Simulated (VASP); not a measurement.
# Sc3InC (Pm-3m) in VASP: notebook

The runs below take Sc3InC through single point, with PBEsol.

Program: VASP 6.6.1. These are calculated values, not measurements. Logs are shortened: lines on timing, memory, paths and dates and some standing lists are left out, and cuts for length are marked.

### Step 1. The cell of the first run

It takes space group Pm-3m (No. 221, cubic). The conventional cell has a = 4.426 Å, b = 4.426 Å, c = 4.426 Å, α = 90.00°, β = 90.00°, γ = 90.00°. Sc (site symmetry 4/mmm) has 2 C at 2.21 Å within 2.9 Å. In (site symmetry m-3m) has 12 Sc at 3.13 Å and 8 C at 3.83 Å within 4.1 Å. Within 2.9 Å of C (site symmetry m-3m) lie 6 Sc at 2.21 Å.

### Step 2. Single point, PBEsol

Contents of INCAR:

```
SYSTEM = Sc3InC
ALGO = Normal ; EDIFF = 1E-7
ENCUT = 520 ; GGA = PS
ISIF = 2 ; ISMEAR = -1
LASPH = .True. ; LCHARG = .False.
LREAL = .False. ; LWAVE = .False.
NBANDS = 33 ; NELM = 60
PREC = Accurate ; SIGMA = 0.3
```

Contents of KPOINTS:

```
k-points
0
Gamma
  5 5 5
  0 0 0
```

Contents of POSCAR:

```
Sc3InC
1.0
    4.4258821644      0.0000000000      0.0000000000
    0.0000000000      4.4258821644      0.0000000000
    0.0000000000      0.0000000000      4.4258821644
Sc In C
3 1 1
Direct
    0.5000000000      0.0000000000      0.5000000000
    0.0000000000      0.5000000000      0.5000000000
    0.5000000000      0.5000000000      0.0000000000
    0.0000000000      0.0000000000      0.0000000000
    0.5000000000      0.5000000000      0.5000000000
```

Potentials or basis: VASP PAW PBE potentials, release 64 (Sc_sv, In_d, C).

Launch:

```sh
$ cat potpaw_PBE.64/Sc_sv/POTCAR potpaw_PBE.64/In_d/POTCAR potpaw_PBE.64/C/POTCAR > POTCAR
$ mpirun -np 1 vasp_std > vasp.out
```

OUTCAR:

```text
SYSTEM = Sc3InC
   EDIFF = 1E-7
   ENCUT = 520
   GGA = PS
   ISIF = 2
   ISMEAR = -1
   LASPH = .True.
   LREAL = .False.
   NELM = 60
   PREC = Accurate

 ion  position               nearest neighbor table
   1  0.500  0.000  0.500-   5 2.21   5 2.21   4 3.13   2 3.13   3 3.13   4 3.13   2 3.13   3 3.13
                             3 3.13   3 3.13   2 3.13   4 3.13   4 3.13   2 3.13
   2  0.000  0.500  0.500-   5 2.21   5 2.21   4 3.13   1 3.13   3 3.13   4 3.13   1 3.13   4 3.13
                             4 3.13   1 3.13   3 3.13   3 3.13   3 3.13   1 3.13
   3  0.500  0.500  0.000-   5 2.21   5 2.21   4 3.13   1 3.13   1 3.13   2 3.13   2 3.13   1 3.13
                             4 3.13   1 3.13   2 3.13   4 3.13   2 3.13   4 3.13
   4  0.000  0.000  0.000-   1 3.13   2 3.13   3 3.13   1 3.13   2 3.13   2 3.13   3 3.13   2 3.13
                             1 3.13   3 3.13   1 3.13   3 3.13
   5  0.500  0.500  0.500-   1 2.21   2 2.21   3 2.21   3 2.21   1 2.21   2 2.21

  LATTYP: Found a simple cubic cell.
 ALAT       =     4.4258821644

  Lattice vectors:

 A1 = (   4.4258821644,   0.0000000000,   0.0000000000)
 A2 = (   0.0000000000,   4.4258821644,   0.0000000000)
 A3 = (   0.0000000000,   0.0000000000,   4.4258821644)

Analysis of symmetry for initial positions (statically):
=====================================================================
 Subroutine PRICEL returns:
 Original cell was already a primitive cell.

 Routine SETGRP: Setting up the symmetry group for a
 simple cubic supercell.

 Subroutine GETGRP returns: Found 48 space group operations
 (whereof 48 operations were pure point group operations)
 out of a pool of 48 trial point group operations.

The static configuration has the point symmetry O_h .

Analysis of symmetry for dynamics (positions and initial velocities):
=====================================================================
 Subroutine PRICEL returns:
 Original cell was already a primitive cell.

 Routine SETGRP: Setting up the symmetry group for a
 simple cubic supercell.

 Subroutine GETGRP returns: Found 48 space group operations
 (whereof 48 operations were pure point group operations)
 out of a pool of 48 trial point group operations.

The dynamic configuration has the point symmetry O_h .

 Subroutine INISYM returns: Found 48 space group operations
 (whereof 48 operations are pure point group operations),
 and found     1 'primitive' translations

----------------------------------------------------------------------------------------

                                     Primitive cell

  volume of cell :      86.6961

  direct lattice vectors                    reciprocal lattice vectors
     4.425882164  0.000000000  0.000000000     0.225943657  0.000000000  0.000000000
     0.000000000  4.425882164  0.000000000     0.000000000  0.225943657  0.000000000
     0.000000000  0.000000000  4.425882164     0.000000000  0.000000000  0.225943657

  length of vectors
     4.425882164  4.425882164  4.425882164     0.225943657  0.225943657  0.225943657

  position of ions in fractional coordinates (direct lattice)
     0.500000000  0.000000000  0.500000000
     0.000000000  0.500000000  0.500000000
     0.500000000  0.500000000  0.000000000
     0.000000000  0.000000000  0.000000000
     0.500000000  0.500000000  0.500000000

  ion indices of the primitive-cell ions
   primitive index   ion index
                 1           1
                 2           2
                 3           3
                 4           4
                 5           5

----------------------------------------------------------------------------------------

 KPOINTS: k-points

Automatic generation of k-mesh.
 Grid dimensions read from file:
 generate k-points for:    5    5    5

 Generating k-lattice:

  Cartesian coordinates                     Fractional coordinates (reciprocal lattice)
     0.045188731  0.000000000  0.000000000     0.200000000  0.000000000  0.000000000
     0.000000000  0.045188731  0.000000000     0.000000000  0.200000000  0.000000000
     0.000000000  0.000000000  0.045188731     0.000000000  0.000000000  0.200000000

  Length of vectors
     0.045188731  0.045188731  0.045188731

  Shift w.r.t. Gamma in fractional coordinates (k-lattice)
     0.000000000  0.000000000  0.000000000

 Subroutine IBZKPT returns following result:
 ===========================================

 Found     10 irreducible k-points:

 Following reciprocal coordinates:
            Coordinates               Weight
  0.000000  0.000000  0.000000      1.000000
  0.200000  0.000000  0.000000      6.000000
  0.400000  0.000000  0.000000      6.000000
  0.200000  0.200000  0.000000     12.000000
  0.400000  0.200000  0.000000     24.000000
  0.400000  0.400000  0.000000     12.000000
  0.200000  0.200000  0.200000      8.000000
  0.400000  0.200000  0.200000     24.000000
  0.400000  0.400000  0.200000     24.000000
  0.400000  0.400000  0.400000      8.000000
   k-points           NKPTS =     10   k-points in BZ     NKDIM =     10   number of bands    NBANDS=     33
   number of dos      NEDOS =    301   number of ions     NIONS =      5
   total plane-waves  NPLWV =  46656
   dimension x,y,z NGX =    36 NGY =   36 NGZ =   36
   dimension x,y,z NGXF=    72 NGYF=   72 NGZF=   72
   ions per type =               3   1   1
   NGX,Y,Z   is equivalent  to a cutoff of  13.52, 13.52, 13.52 a.u.
   NGXF,Y,Z  is equivalent  to a cutoff of  27.04, 27.04, 27.04 a.u.
 SYSTEM =  Sc3InC
   PREC   = accura    normal or accurate (medium, high low for compatibility)
   ISTART =      0    job   : 0-new  1-cont  2-samecut
   ICHARG =      2    charge: 1-file 2-atom 10-const
   ISPIN  =      1    spin polarized calculation?
   LNONCOLLINEAR =      F non collinear calculations
   LSORBIT =      F    spin-orbit coupling
   LASPH  =      T    aspherical Exc in radial PAW
   ENCUT  =  520.0 eV  38.22 Ry    6.18 a.u.   8.23  8.23  8.23*2*pi/ulx,y,z
   NELM   =     60;   NELMIN=  2; NELMDL= -5     # of ELM steps
   EDIFF  = 0.1E-06   stopping-criterion for ELM
   LREAL  =      F    real-space projection
   EDIFFG = 0.1E-05   stopping-criterion for IOM
   NSW    =      0    number of steps for IOM
   IBRION =     -1    ionic relax: 0-MD 1-quasi-New 2-CG
   NFREE  =      0    steps in history (QN), initial steepest desc. (CG)
   ISIF   =      2    stress and relaxation
   ISYM   =      2    0-nonsym 1-usesym 2-fastsym
   POTIM  = 0.5000    time-step for ionic-motion
   TEBEG  =    0.0;   TEEND  =   0.0 temperature during run
   PSTRESS=    0.0 pullay stress
   NELECT =      50.0000    total number of electrons
   NUPDOWN=      -1.0000    fix difference up-down
   EMIN   =  10.00;   EMAX   =-10.00  energy-range for DOS
   EFERMI =   0.00;   METHOD = LEGACY
   ISMEAR =    -1;   SIGMA  =   0.30  broadening in eV -4-tet -1-fermi 0-gaus
   EFERMI_NEDOS =   21; number of points for ismear=-14 and -15
   IALGO  =     38    algorithm
   IMIX   =      4    mixing-type and parameters
     AMIX     =   0.40;   BMIX     =  1.00
     AMIX_MAG =   1.60;   BMIX_MAG =  1.00
  volume/ion in A,a.u.               =      17.34       117.01
  Fermi-wavevector in a.u.,A,eV,Ry     =   1.362694  2.575118 25.265131  1.856935
  Thomas-Fermi vector in A             =   2.489161
   LORBIT       =      0    0 simple, 1 ext, 2 COOP (PROOUT), +10 PAW based schemes
   GGA     = PS    functional components
   LHFCALC =     F    Hartree Fock is set to
   AEXX    =    0.0000 exact exchange contribution
   IVDW    =     0    specifies the selected vdW correction
   LEPSILON=     F    determine dielectric tensor
   LRPA    =     F    only Hartree local field effects (RPA)
 non-spin polarized calculation
  energy-cutoff  :      520.00
  volume of cell :       86.70
 maximum number of plane-waves:      2340
 NGX is ok and might be reduce to    36
   NGX = 17   NGY = 17   NGZ = 17

 number of electron      49.9999986 magnetization

 Free energy of the ion-electron system (eV)
  ---------------------------------------------------
  ext. energy  EPLUGINS =         0.00000000
  ---------------------------------------------------
  free energy    TOTEN  =       -36.23070559 eV

  energy without entropy =      -35.54602683  energy(sigma->0) =      -35.88836621

 E-fermi :   5.9757     XC(G=0): -11.1776

 val. band max:        5.9301435090   @ k =   0.0000   0.0000   0.0000
 cond. band min:       6.0303956090   @ k =   0.2000   0.0000   0.0000
 fundamental gap:      0.1002521001
 Fermi energy:         5.9756886874

 k-point     1 :       0.0000    0.0000    0.0000
  band No.  band energies     occupation
      1     -42.6703      2.00000
      2     -42.5589      2.00000
      3     -42.5589      2.00000
      4     -21.6182      2.00000
      5     -21.6182      2.00000
      6     -21.6182      2.00000
[... 25 lines left out ...]
     32       8.8683      0.00013
     33       8.8683      0.00013

 k-point     2 :       0.2000    0.0000    0.0000
  band No.  band energies     occupation
      1     -42.6609      2.00000
      2     -42.5682      2.00000
      3     -42.5587      2.00000
      4     -21.5948      2.00000
      5     -21.5948      2.00000
      6     -21.5855      2.00000
[... 25 lines left out ...]
     32       9.6693      0.00001
     33       9.8475      0.00000
[... 250 lines left out ...]
     32       9.1931      0.00004
     33       9.3075      0.00003

 k-point    10 :       0.4000    0.4000    0.4000
  band No.  band energies     occupation
      1     -42.6024      2.00000
      2     -42.5918      2.00000
      3     -42.5918      2.00000
      4     -21.7438      2.00000
      5     -21.6017      2.00000
      6     -21.5984      2.00000
[... 25 lines left out ...]
     32       9.3001      0.00003
     33       9.3001      0.00003

------------------------ aborting loop because EDIFF is reached ----------------------------------------

  FORCE on cell =-STRESS in cart. coord.  units (eV):
  Direction    XX          YY          ZZ          XY          YZ          ZX
  --------------------------------------------------------------------------------------
  -------------------------------------------------------------------------------------
  Total        3.6407224      3.6407224      3.6407224      0.0000000     -0.0000000     -0.0000000
  in kB       67.2819557     67.2819557     67.2819557      0.0000000     -0.0000000     -0.0000000
  external PRESSURE =      67.2819557 kB  Pullay stress =       0.0000000 kB

 VOLUME and BASIS-vectors are now :
 -----------------------------------------------------------------------------
  energy-cutoff  :      520.00
  volume of cell :       86.70
      direct lattice vectors                 reciprocal lattice vectors
     4.425882164  0.000000000  0.000000000     0.225943657  0.000000000  0.000000000
     0.000000000  4.425882164  0.000000000     0.000000000  0.225943657  0.000000000
     0.000000000  0.000000000  4.425882164     0.000000000  0.000000000  0.225943657

 POSITION                                       TOTAL-FORCE (eV/Angst)
 -----------------------------------------------------------------------------------
      2.21294      0.00000      2.21294         0.000000      0.000000      0.000000
      0.00000      2.21294      2.21294         0.000000      0.000000      0.000000
      2.21294      2.21294      0.00000         0.000000      0.000000      0.000000
      0.00000      0.00000      0.00000         0.000000      0.000000      0.000000
      2.21294      2.21294      2.21294         0.000000      0.000000      0.000000
 -----------------------------------------------------------------------------------
    total drift:                                0.000000      0.000000      0.000000

  FREE ENERGIE OF THE ION-ELECTRON SYSTEM (eV)
  ---------------------------------------------------
  free  energy   TOTEN  =       -36.2307055856 eV

  energy  without entropy=      -35.5460268326  energy(sigma->0) =      -35.88836621
```

It took 66 s on 1 thread of Intel Xeon 8259CL, shared host; peak memory 0.21 GiB.

What came out:

```
Free energy            : -36.2307 eV
Pressure               : 6.7 GPa
Band gap on the k mesh : zero (bands 25 and 26 overlap by 0.06 eV)
```

Caveat: the cell stands under pressure; so wide a smearing shifts energies and pressures; the PAW data sets were made with another functional, which shifts forces and pressure a little; spin-orbit coupling is left out, which moves the levels of the heavy elements.

### Step 3. Single point, PBEsol

This run uses another cell than the first one, of 18.85 Å³/atom.

Contents of INCAR:

```
SYSTEM = Sc3InC
PREC = Accurate ; ENCUT = 520
EDIFF = 1E-6 ; ISMEAR = -1
SIGMA = 0.3 ; LREAL = .FALSE.
LASPH = .TRUE. ; NELM = 60
ALGO = Normal ; ISIF = 2
LWAVE = .FALSE. ; LCHARG = .FALSE.
GGA = PS ; NBANDS = 33
```

Contents of KPOINTS:

```
Automatic mesh
0
G
  5 5 5
  0 0 0
```

POSCAR, as its differences from that of step 2:

```diff
@@ -2,5 +2,5 @@
 1.0
-    4.4258821644      0.0000000000      0.0000000000
-    0.0000000000      4.4258821644      0.0000000000
-    0.0000000000      0.0000000000      4.4258821644
+    4.5506200000      0.0000000000      0.0000000000
+    0.0000000000      4.5506200000      0.0000000000
+    0.0000000000      0.0000000000      4.5506200000
 Sc In C
```

Potentials or basis: VASP PAW PBE potentials, release 64 (Sc_sv, In_d, C).

Launch:

```sh
$ cat potpaw_PBE.64/Sc_sv/POTCAR potpaw_PBE.64/In_d/POTCAR potpaw_PBE.64/C/POTCAR > POTCAR
$ mpirun -np 1 vasp_std > vasp.out
```

Wall time 57 s (1 thread of Intel Xeon 8259CL, shared host); peak memory 0.21 GiB.

The run converged. Its results:

```yaml
Free_energy: -36.3225 eV
Pressure: -2.4 GPa
Band_gap_on_the_k_mesh: zero (bands 25 and 26 overlap by 0.11 eV)
```

Levels at points of the mesh, in eV from the Fermi level:
```tsv
k point	band 23	band 24	band 25	band 26	band 27	band 28
(0.00, 0.00, 0.00)	-0.40	-0.40	-0.01	-0.01	-0.01	2.35
```

Caveat: so wide a smearing shifts energies and pressures; the PAW data sets were made with another functional, which shifts forces and pressure a little; spin-orbit coupling is left out, which moves the levels of the heavy elements.
